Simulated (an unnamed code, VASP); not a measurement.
# MoSe2 in two plane-wave programs

Wanted: the spread between two codes on one cell, functional and k mesh. Of the first pair: The structure shown is the end of the unnamed-code relaxation below.

Calculated with the unnamed code; plane waves, with VASP 6.6.1 beside it; LDA.

## (1) Starting point

Symmetry: P6_3/mmc, No. 194, hexagonal system. The conventional cell has a = 3.238 Å, b = 3.238 Å, c = 12.792 Å, α = 90.00°, β = 90.00°, γ = 120.00°. Nearest to Mo lie 6 Se at 2.50 Å. Se has 3 Mo at 2.50 Å nearest. Farther neighbours and most contacts between anions are not listed.

Structure file:

```cif
data_structure
_symmetry_space_group_name_H-M 'P6_3/mmc'
_symmetry_Int_Tables_number 194
_cell_length_a 3.2380
_cell_length_b 3.2380
_cell_length_c 12.7919
_cell_angle_alpha 90.000
_cell_angle_beta 90.000
_cell_angle_gamma 120.000
_cell_volume 116.15
loop_
_atom_site_label
_atom_site_type_symbol
_atom_site_symmetry_multiplicity
_atom_site_Wyckoff_symbol
_atom_site_fract_x
_atom_site_fract_y
_atom_site_fract_z
_atom_site_occupancy
Mo1 Mo 2 c 0.33333 0.66667 0.25000 1
Se1 Se 4 f 0.33333 0.66667 0.62051 1
```

## (2) the unnamed code: relaxation, LDA

The unnamed code runs on its PAW soft_1 files.

This run makes the geometry at which the two programs are then compared.

Input file input.yaml:

```yaml
crystal:
  lattice:
    - [3.2273497029, 0.0, 0.0]
    - [-1.6136748515, 2.7949668296, 0.0]
    - [0.0, 0.0, 12.876352591]
  atoms:
    - { symbol: Mo, position: [0.3333333333, 0.6666666667, 0.25] }
    - { symbol: Mo, position: [0.6666666667, 0.3333333333, 0.75] }
    - { symbol: Se, position: [0.3333333333, 0.6666666667, 0.6220321675] }
    - { symbol: Se, position: [0.6666666667, 0.3333333333, 0.1220321675] }
    - { symbol: Se, position: [0.3333333333, 0.6666666667, 0.8779678325] }
    - { symbol: Se, position: [0.6666666667, 0.3333333333, 0.3779678325] }
kpoints:
  mp_grid: { grid: [6, 6, 1] }
hamiltonian:
  xc: lda
  pseudopotentials: { kind: paw, paw: { folder: soft_1 }, xc_functional: pbe }
scf:
  occupations: { method: fixed }
output:
  forces: true
  stress: true
  eigenvalues: true
basis:
  ecutwfc: 260.0
relax:
  adjacent_minimum: "off"
  f_tol: 0.001
  max_steps: 60
  cell: { stress_tol: 0.01, fix: [volume] }
```

Command:

```sh
$ dft run input.yaml --threads 4 --pin off --max-ram 8192MiB --backend cpu --events-out ev --progress --plain --runs-dir out
```

Numbers of over 12 decimals in the logs are rounded to 6 here.

Log:

```text
Warning: basis.ecutwfc = 260 eV is below the records' recommended 420 eV, and the density's cutoff is lower with it unless basis.ecutrho_ratio is high enough to keep the records' density cutoff: compare with a run at a higher cutoff
Engine: dft, aarch64-unknown-linux-gnu
Pseudopotentials: kind: paw
Pseudopotential: Mo, paw, valence charge 14, recommended cutoff 420 eV (normal), soft_1/Mo.paw
Pseudopotential: Se, paw, valence charge 16, recommended cutoff 420 eV (normal), soft_1/Se.paw
Functional definition: SPW92
  exchange = slater_x
  correlation = pw_c
Crystal: 6 atoms, lattice volume = 116.149 Å³
Basis set: ecut = 260 eV, 1119 PW (Γ)
Bands: 56, of which v1, the nominal top of the filled ones, is band 46 counted from 1 (45 counted from 0)
Symmetry: 24 space group operations
Space group: P63/mmc (ITA 194), of the structure as read, at distance tolerance 4.9e-5 Å
k-points: 7 of 36
Non-local potential: Mo, projectors of the file, l = 0: 3, l = 1: 2, l = 2: 2, l = 3: 1
Non-local potential: Se, projectors of the file, l = 0: 2, l = 1: 2, l = 2: 3, l = 3: 1
PAW form: soft (Blöchl's): semilocal exchange-correlation on the pseudo side does not see the compensation charge
PAW frozen core: Mo, regenerated for the run's functional, and the local potential with it (the file was generated under x = pbe(κ = 0.804, μ = 0.219515), c = pbe(β = 0.066725))
PAW frozen core: Se, regenerated for the run's functional, and the local potential with it (the file was generated under x = pbe(κ = 0.804, μ = 0.219515), c = pbe(β = 0.066725))
PAW one-centre angular grid: Mo, 590 points (default); XC on 64 Gauss nodes
PAW one-centre angular grid: Se, 590 points (default); XC on 64 Gauss nodes
Initial density: superposition of atomic densities (chi_scale 0.1, normalization cell, long waves kept (reshape's long-wave potential 0.09 eV rms))
Initial wavefunctions: pseudopotential atomic-orbital guess
Functional: x = slater, c = lda
SCF iter   1: F=—  HF=-31223.255776 eV  |F-HF|=—  |Δ(HF+E_count)|=         —  Δρ=4.33e-2  dr2=5.99e0  ethr=3.10e-3  ⟨swp⟩=4.4  Hψ=1180  notcnv=0  defer=39
preconditioner: auto → Resta (q_TF=auto, 2.624 Å⁻¹)  ε∞=6.2  [insulator: Δε(μ)=0.809 eV  Ē_g=9.045 eV  n_scr=40 (ndim 8)  ℏωp=20.7 eV  f_vac=0.027  ε∞_Penn≈6.2]
SCF iter   2: F=—  HF=-31221.987999 eV  |F-HF|=—  |Δ(HF+E_count)|=    1.27e0  Δρ=2.61e-2  dr2=1.50e0  ethr=3.10e-3  ⟨swp⟩=2.1  Hψ=570  notcnv=0  defer=39
SCF iter   3: F=—  HF=-31221.583844 eV  |F-HF|=—  |Δ(HF+E_count)|=   4.04e-1  Δρ=1.22e-2  dr2=5.81e-1  ethr=1.63e-3  ⟨swp⟩=2.0  Hψ=562  notcnv=0  defer=33
SCF iter   4: F=—  HF=-31221.500318 eV  |F-HF|=—  |Δ(HF+E_count)|=   8.35e-2  Δρ=3.41e-3  dr2=1.73e-2  ethr=6.32e-4  ⟨swp⟩=2.0  Hψ=482  notcnv=0  defer=50
[...]
basis re-selected at this cell: Δ(F+E_penalty+E_count) = -6.912e-11 eV, ΔP = +0.000 GPa vs the last step (what re-selecting the basis moved, of the pressure what is left beyond the Pulay correction that the steps carried, after the strain that the cell walked since its last selection, with what the two solves' SCF thresholds leave and, on support functions, any second-order correction that the steps lacked; it is no  [...]
SCF converged after 6 iterations
Free energy (F): -31221.530073 eV
Harris-Foulkes:  -31221.530073 eV  (|F-HF|=0.00e0)
Internal energy: -31221.530073 eV  (E = F + TS)
E sigma→0 (E₀):  -31221.530073 eV
Fermi energy:    12.491551 eV
--- Per-component energies (eV) ---
  E_band       = -1653.096795
  E_kinetic    = 1298.212123
  E_local      = -12467.830487  (includes V_loc(G=0)·N_el)
  E_nonlocal   = -1066.907752
  E_hartree    = 6276.712327
  E_xc         = -693.644234
  E_vxc        = -806.365375  (∫ρ·V_xc dr)
  E_paw        = -14410.182405  (= ΣΔE_a)
  E_vpaw       = -1163.553417  (= ΣTr[D̂ρ^β])
  E_aug_tail   = -0.076581  (compensation charges beyond the density's cutoff)
  E_ewald      = -10167.628136
  E_core_change = 9.815071  (= ΣΔE_core)
  E_smearing   = -0.000000  (= −TS)
  E_closure    = -0.000000  (closes the sum)
  Σ components = -31221.530073   (vs F -31221.530073, Δ=0.00e0)
--- Forces (eV/Å), atoms counted from 1 ---
  atom   1  Mo     0.00000000     0.00000000     0.00000000
  atom   2  Mo    -0.00000000    -0.00000000     0.00000000
  atom   3  Se    -0.00000000     0.00000000    -0.00094672
  atom   4  Se     0.00000000    -0.00000000    -0.00094672
  atom   5  Se    -0.00000000     0.00000000     0.00094672
  atom   6  Se     0.00000000    -0.00000000     0.00094672
  max |Σ_I F_I| component: 5.20e-18 eV/Å
--- Stress (GPa, compression-positive) ---
        0.520555       0.000000       0.000000
        0.000000       0.520555       0.000000
        0.000000       0.000000       0.510582
  P = ⅓ Tr σ = 0.5172 GPa (5.172 kbar)
--- Band table (eV; the first three rows and the last of 7) ---
  k-point 0: bands = [... 42 lower, 10.9931, 11.2152, 11.6994, 12.4916, 15.1035, 15.1035, 15.1792, 15.1792, ... 6 higher]
  k-point 1: bands = [... 42 lower, 10.8162, 11.2810, 11.7256, 11.8226, 14.1031, 14.4940, 14.6974, 14.7243, ... 6 higher]
  k-point 2: bands = [... 42 lower, 10.8399, 11.0618, 11.1152, 11.2213, 13.7683, 14.1377, 14.3400, 14.5968, ... 6 higher]
  k-point 6: bands = [... 42 lower, 10.0517, 10.0517, 11.9394, 12.1784, 13.7263, 13.7263, 14.0453, 15.2338, ... 6 higher]
--- Relaxed structure (10 steps of the walk, 9 accepted, 6 SCFs on fresh bases) ---
  F+E_penalty+E_count = -31221.53007348 eV   max|allowed force component| = 9.467e-4 eV/Å   (the final SCF, on the basis selected at the relaxed cell)
  cell:  # Å, volume = 116.1490 Å³
    - [3.237991, 2.8962753073057553e-11, 0.0]
    - [-1.618995, 2.804182, 0.0]
    - [0.0, 0.0, 12.791860]
  atoms:
    - { symbol: Mo, position: [0.333333, 0.666667, 0.250000] }
    - { symbol: Mo, position: [0.666667, 0.333333, 0.750000] }
    - { symbol: Se, position: [0.333333, 0.666667, 0.620514] }
    - { symbol: Se, position: [0.666667, 0.333333, 0.120514] }
    - { symbol: Se, position: [0.333333, 0.666667, 0.879486] }
    - { symbol: Se, position: [0.666667, 0.333333, 0.379486] }
```

It took 7.4 s on 4 threads of Arm Neoverse V2, shared host; peak memory 0.36 GiB.

## (3) VASP: single point, LDA

The same cell, functional (in two slightly different forms) and mesh now go to VASP, with its own data sets.

Lines of VASP's logs that name or quote its potential files are left out.

Input file INCAR:

```
SYSTEM = MoSe2
PREC = Accurate
ENCUT = 500
EDIFF = 1E-06
NELM = 120
ISMEAR = 0
SIGMA = 0.01
LREAL = .FALSE.
ALGO = Normal
GGA = CA
NBANDS = 32
LASPH = .TRUE.
LORBIT = 11
LWAVE = .FALSE.
LCHARG = .FALSE.
ISIF = 2
GGA_COMPAT = .FALSE.
EFERMI = MIDGAP
KPAR = 2
```

Input file POSCAR:

```
MoSe2
1.0
    3.2379908384      0.0000000000      0.0000000000
   -1.6189954192      2.8041823233      0.0000000000
    0.0000000000      0.0000000000     12.7918595371
Mo Se
2 4
Direct
    0.3333333333      0.6666666667      0.2500000000
    0.6666666667      0.3333333333      0.7500000000
    0.3333333333      0.6666666667      0.6205139350
    0.6666666667      0.3333333333      0.1205139350
    0.3333333333      0.6666666667      0.8794860650
    0.6666666667      0.3333333333      0.3794860650
```

Input file KPOINTS:

```
Automatic mesh
0
Gamma
6 6 1
0 0 0
```

Potentials, in the order of the species: Mo_sv and Se (LDA family, release 64).

Command:

```sh
$ mpirun -np 2 vasp_std
```

Log:

```text
[banner, memory and clock lines left out]
running    2 mpi-ranks, on    1 nodes
 distrk:  each k-point on    1 cores,    2 groups
 distr:  one band on    1 cores,    1 groups

 POSCAR found type information on POSCAR MoSe
 POSCAR found :  2 types and       6 ions
 LDA part: xc-table for (Slater(with rela. corr.)+CA(PZ))
 , standard interpolation
 POSCAR, INCAR and KPOINTS ok, starting setup
 FFT: planning ... GRIDC
 FFT: planning ... GRID_SOFT
 FFT: planning ... GRID
 WAVECAR not read
 entering main loop
       N       E                     dE             d eps       ncg     rms          rms(c)
DAV:   1     0.453657493213E+03    0.45366E+03   -0.28165E+04   520   0.148E+03
DAV:   2    -0.178169761031E+02   -0.47147E+03   -0.45844E+03   520   0.389E+02
DAV:   3    -0.466914193687E+02   -0.28874E+02   -0.28607E+02   584   0.800E+01
DAV:   4    -0.471997357998E+02   -0.50832E+00   -0.50757E+00   512   0.103E+01
DAV:   5    -0.472092414298E+02   -0.95056E-02   -0.94959E-02   584   0.129E+00    0.280E+01
DAV:   6    -0.458604866650E+02    0.13488E+01   -0.11921E+01   504   0.202E+01    0.753E+00
DAV:   7    -0.455480231398E+02    0.31246E+00   -0.74732E+00   512   0.138E+01    0.733E+00
DAV:   8    -0.452167451864E+02    0.33128E+00   -0.12618E+00   560   0.630E+00    0.169E+00
DAV:   9    -0.452175740009E+02   -0.82881E-03   -0.91600E-02   544   0.146E+00    0.840E-01
DAV:  10    -0.452134559252E+02    0.41181E-02   -0.21030E-02   584   0.918E-01    0.102E-01
DAV:  11    -0.452135269073E+02   -0.70982E-04   -0.76089E-04   536   0.150E-01    0.452E-02
DAV:  12    -0.452135078736E+02    0.19034E-04   -0.84305E-05   568   0.521E-02    0.231E-02
DAV:  13    -0.452135064917E+02    0.13819E-05   -0.32932E-05   536   0.298E-02    0.110E-02
DAV:  14    -0.452135062501E+02    0.24164E-06   -0.25406E-06   440   0.941E-03
   1 F= -.45213506E+02 E0= -.45213506E+02  d E =0.000000E+00
```

From OUTCAR (step 3):

```text
ion  position               nearest neighbor table
   1  0.333  0.667  0.250-   4 2.50   6 2.50   4 2.50   6 2.50   4 2.50   6 2.50
   2  0.667  0.333  0.750-   3 2.50   5 2.50   3 2.50   5 2.50   3 2.50   5 2.50
   3  0.333  0.667  0.621-   2 2.50   2 2.50   2 2.50
   4  0.667  0.333  0.121-   1 2.50   1 2.50   1 2.50
   5  0.333  0.667  0.879-   2 2.50   2 2.50   2 2.50
   6  0.667  0.333  0.379-   1 2.50   1 2.50   1 2.50

  LATTYP: Found a hexagonal cell.
 ALAT       =     3.2379908384
 C/A-ratio  =     3.9505545801

 Subroutine GETGRP returns: Found 24 space group operations
 (whereof 12 operations were pure point group operations)

The static configuration has the point symmetry D_3d.
 The point group associated with its full space group is D_6h.

 Found      7 irreducible k-points:

   k-points           NKPTS =      7   k-points in BZ     NKDIM =      7   number of bands    NBANDS=     32

   dimension x,y,z NGX =    24 NGY =   24 NGZ =   96
   dimension x,y,z NGXF=    48 NGYF=   48 NGZF=  192

   ENCUT  =  500.0 eV  36.75 Ry    6.06 a.u.   5.90  5.90 23.32*2*pi/ulx,y,z

   NELECT =      52.0000    total number of electrons

 k-points in reciprocal lattice and weights: Automatic mesh
   0.00000000  0.00000000  0.00000000       0.028
   0.16666667  0.00000000  0.00000000       0.167
   0.33333333  0.00000000  0.00000000       0.167
   0.50000000 -0.00000000  0.00000000       0.083
   0.16666667  0.16666667  0.00000000       0.167
   0.33333333  0.16666667  0.00000000       0.333
   0.33333333  0.33333333  0.00000000       0.056

 average (electrostatic) potential at core
       1 -74.9278       2 -74.9278       3 -57.6237       4 -57.6237       5 -57.6237
       6 -57.6237

 E-fermi :   7.3099

 k-point     1 :       0.0000    0.0000    0.0000
  band No.  band energies     occupation
    ...
     22       5.4185      2.00000
     23       5.4185      2.00000
     24       5.6398      2.00000
     25       6.1380      2.00000
     26       6.9190      2.00000
     27       9.5387      0.00000
     28       9.5387      0.00000
     29       9.6129      0.00000
     30       9.6129      0.00000
     31       9.7346      0.00000
    ...

 k-point     2 :       0.1667    0.0000    0.0000
  band No.  band energies     occupation
    ...
     22       4.8612      2.00000
     23       5.2442      2.00000
     24       5.7013      2.00000
     25       6.1705      2.00000
     26       6.2558      2.00000
     27       8.5432      0.00000
     28       8.9278      0.00000
     29       9.1299      0.00000
     30       9.1630      0.00000
     31       9.3167      0.00000
    ...

 k-point     3 :       0.3333    0.0000    0.0000
  band No.  band energies     occupation
    ...
     22       5.1225      2.00000
     23       5.2563      2.00000
     24       5.4899      2.00000
     25       5.5358      2.00000
     26       5.6466      2.00000
     27       8.1954      0.00000
     28       8.5696      0.00000
     29       8.7760      0.00000
     30       9.0254      0.00000
     31       9.2803      0.00000
    ...

  Total        1.1272672      1.1272672      1.3755666     -0.0000000      0.0000000      0.0000000
  in kB       15.5496963     15.5496963     18.9747755     -0.0000000      0.0000000      0.0000000
  external PRESSURE =      16.6913894 kB  Pullay stress =       0.0000000 kB

  energy-cutoff  :      500.00
  volume of cell :      116.15
      direct lattice vectors                 reciprocal lattice vectors
     3.237990838  0.000000000  0.000000000     0.308833487  0.178305097  0.000000000
    -1.618995419  2.804182323  0.000000000     0.000000000  0.356610193  0.000000000
     0.000000000  0.000000000 12.791859537     0.000000000  0.000000000  0.078174717

 POSITION                                       TOTAL-FORCE (eV/Angst)
 -----------------------------------------------------------------------------------
     -0.00000      1.86945      3.19796         0.000000     -0.000000      0.000000
      1.61900      0.93473      9.59389        -0.000000     -0.000000      0.000000
     -0.00000      1.86945      7.93753        -0.000000      0.000000     -0.134322
      1.61900      0.93473      1.54160         0.000000      0.000000     -0.134322
     -0.00000      1.86945     11.25026        -0.000000      0.000000      0.134322
      1.61900      0.93473      4.85433         0.000000      0.000000      0.134322
 -----------------------------------------------------------------------------------
    total drift:                               -0.000000      0.000000     -0.000000

  FREE ENERGIE OF THE ION-ELECTRON SYSTEM (eV)
  ---------------------------------------------------
  free  energy   TOTEN  =       -45.2135062501 eV

  energy  without entropy=      -45.2135062501  energy(sigma->0) =      -45.21350625

 total charge
# of ion       s       p       d       tot
------------------------------------------
    1        2.286   6.202   4.029  12.517
    2        2.286   6.202   4.029  12.517
    3        1.483   2.348   0.071   3.902
    4        1.483   2.348   0.071   3.902
    5        1.483   2.348   0.071   3.902
    6        1.483   2.348   0.071   3.902
--------------------------------------------------
tot         10.503  21.796   8.342  40.641

[... 3 further parts left out ...]
```

This run has no spin polarisation, so a moment on Mo, if there is one, isn't seen.

## (4) Side by side

Known differences besides the potentials themselves: the two LDA forms differ slightly; fixed occupations in the unnamed code, narrow Gaussian smearing in VASP; the data sets hold 92 valence electrons in the unnamed code (on its PAW soft_1 files) and 52 in VASP; the cutoff is 260 eV in the unnamed code and 500 eV in VASP; VASP's log shows a relativistic correction to its local exchange, the unnamed code's none; the unnamed code's pressure holds a Pulay correction, VASP's none; the unnamed code's log warns that its cutoff lies below the recommended one. Total energies have different zeros and are not compared.

The two programs side by side:

```
              quantity  unnamed  VASP  difference
        pressure (GPa)    0.52   1.67       -1.15
gap on the k mesh (eV)   0.782  0.782       0.000
```

Forces (eV/Å; atoms numbered as in POSCAR):

```
atom       unnamed x, y, z          VASP x, y, z
 Mo1   0.000, 0.000, 0.000   0.000, 0.000, 0.000
 Mo2   0.000, 0.000, 0.000   0.000, 0.000, 0.000
 Se3  0.000, 0.000, -0.001  0.000, 0.000, -0.134
 Se4  0.000, 0.000, -0.001  0.000, 0.000, -0.134
 Se5   0.000, 0.000, 0.001   0.000, 0.000, 0.134
 Se6   0.000, 0.000, 0.001   0.000, 0.000, 0.134
```

The forces differ by 63 meV/Å r.m.s., where the r.m.s. force is 0.000 eV/Å in the unnamed code and 0.063 eV/Å in VASP: the atoms lie near their places of rest in the unnamed code, so a percentage would say little (all taken over all components). A gap on the mesh is an upper bound, since the band edges may lie between its points.

## (5) the unnamed code: zone-centre phonons, LDA, pair 2

Second derivatives magnify differences that forces hide, and they need a tight electronic threshold.

The cell is taken from a series of runs on this material, whose earlier steps may have relaxed, scaled, displaced or heated it; both programs get it as it stands.

input.yaml, the sections that differ from step 2:

```yaml
crystal:
  lattice:
    - [3.2379908384, 0.0, 0.0]
    - [-1.6189954192, 2.8041823233, 0.0]
    - [0.0, 0.0, 12.7918595371]
  atoms:
    - { symbol: Mo, position: [0.3333333333, 0.6666666667, 0.25] }
    - { symbol: Mo, position: [0.6666666667, 0.3333333333, 0.75] }
    - { symbol: Se, position: [0.3333333333, 0.6666666667, 0.620513935] }
    - { symbol: Se, position: [0.6666666667, 0.3333333333, 0.120513935] }
    - { symbol: Se, position: [0.3333333333, 0.6666666667, 0.879486065] }
    - { symbol: Se, position: [0.6666666667, 0.3333333333, 0.379486065] }
output:
  eigenvalues: true
phonons:
  method: dfpt
# kpoints, hamiltonian, scf, basis: as in step 2
# relax: removed
```

Command:

```sh
$ dft run input.yaml --threads 4 --pin off --max-ram 8192MiB --backend cpu --events-out ev --progress --plain --runs-dir out
```

Log:

```text
[...]
Crystal: 6 atoms, lattice volume = 116.149 Å³
Basis set: ecut = 260 eV, 1119 PW (Γ), exchange–correlation on 36×36×144 points (8 copies of the dense FFT grid, shifted against one another)
Bands: 56, of which v1, the nominal top of the filled ones, is band 46 counted from 1 (45 counted from 0)
Symmetry: 24 space group operations
[...]
--- Phonons (Γ-DFPT): 4 representative perturbations + reference (Σ response iterations 23) ---
  ASR residual: 3.882e-5 → 0.000e0 eV/Å²; symmetrization residual: 1.073e-5 eV/Å²
  ASR residual per site (eV/Å²): 2.76e-5 2.76e-5 3.88e-5 3.88e-5 3.88e-5 3.88e-5
  Γ frequencies (cm⁻¹): 0.00 0.00 0.00 27.96 27.96 50.57 169.94 169.94 170.58 170.58 244.62 250.95 289.14 289.14 289.79 289.79 356.40 359.49
  non-analytic LO–TO correction: not included (Born effective charges unavailable; polar crystals: no LO–TO splitting at Γ)
[key lines of the parts left out:]
SCF converged after 11 iterations
Free energy (F): -31221.530077 eV
Fermi energy:    12.491551 eV
```

Wall time 6 s (4 threads of Arm Neoverse V2, shared host); peak memory 0.67 GiB.

[end of part 1 of 2]

[Lines on the potential files, build, host, timing and source positions are cut from VASP's logs without a mark.]

[Logs are printed without paths, hosts, clocks, repeated set-up lines and the standing remarks that a program may print on its own settings, such as how far it seeks lower states.]

[Hosts, paths, dates, database ids (printed as entryN), source tags and the programs' standing remarks are cut or masked in the printed files.]

[VASP runs that did not converge can be left out without a line of their own.]
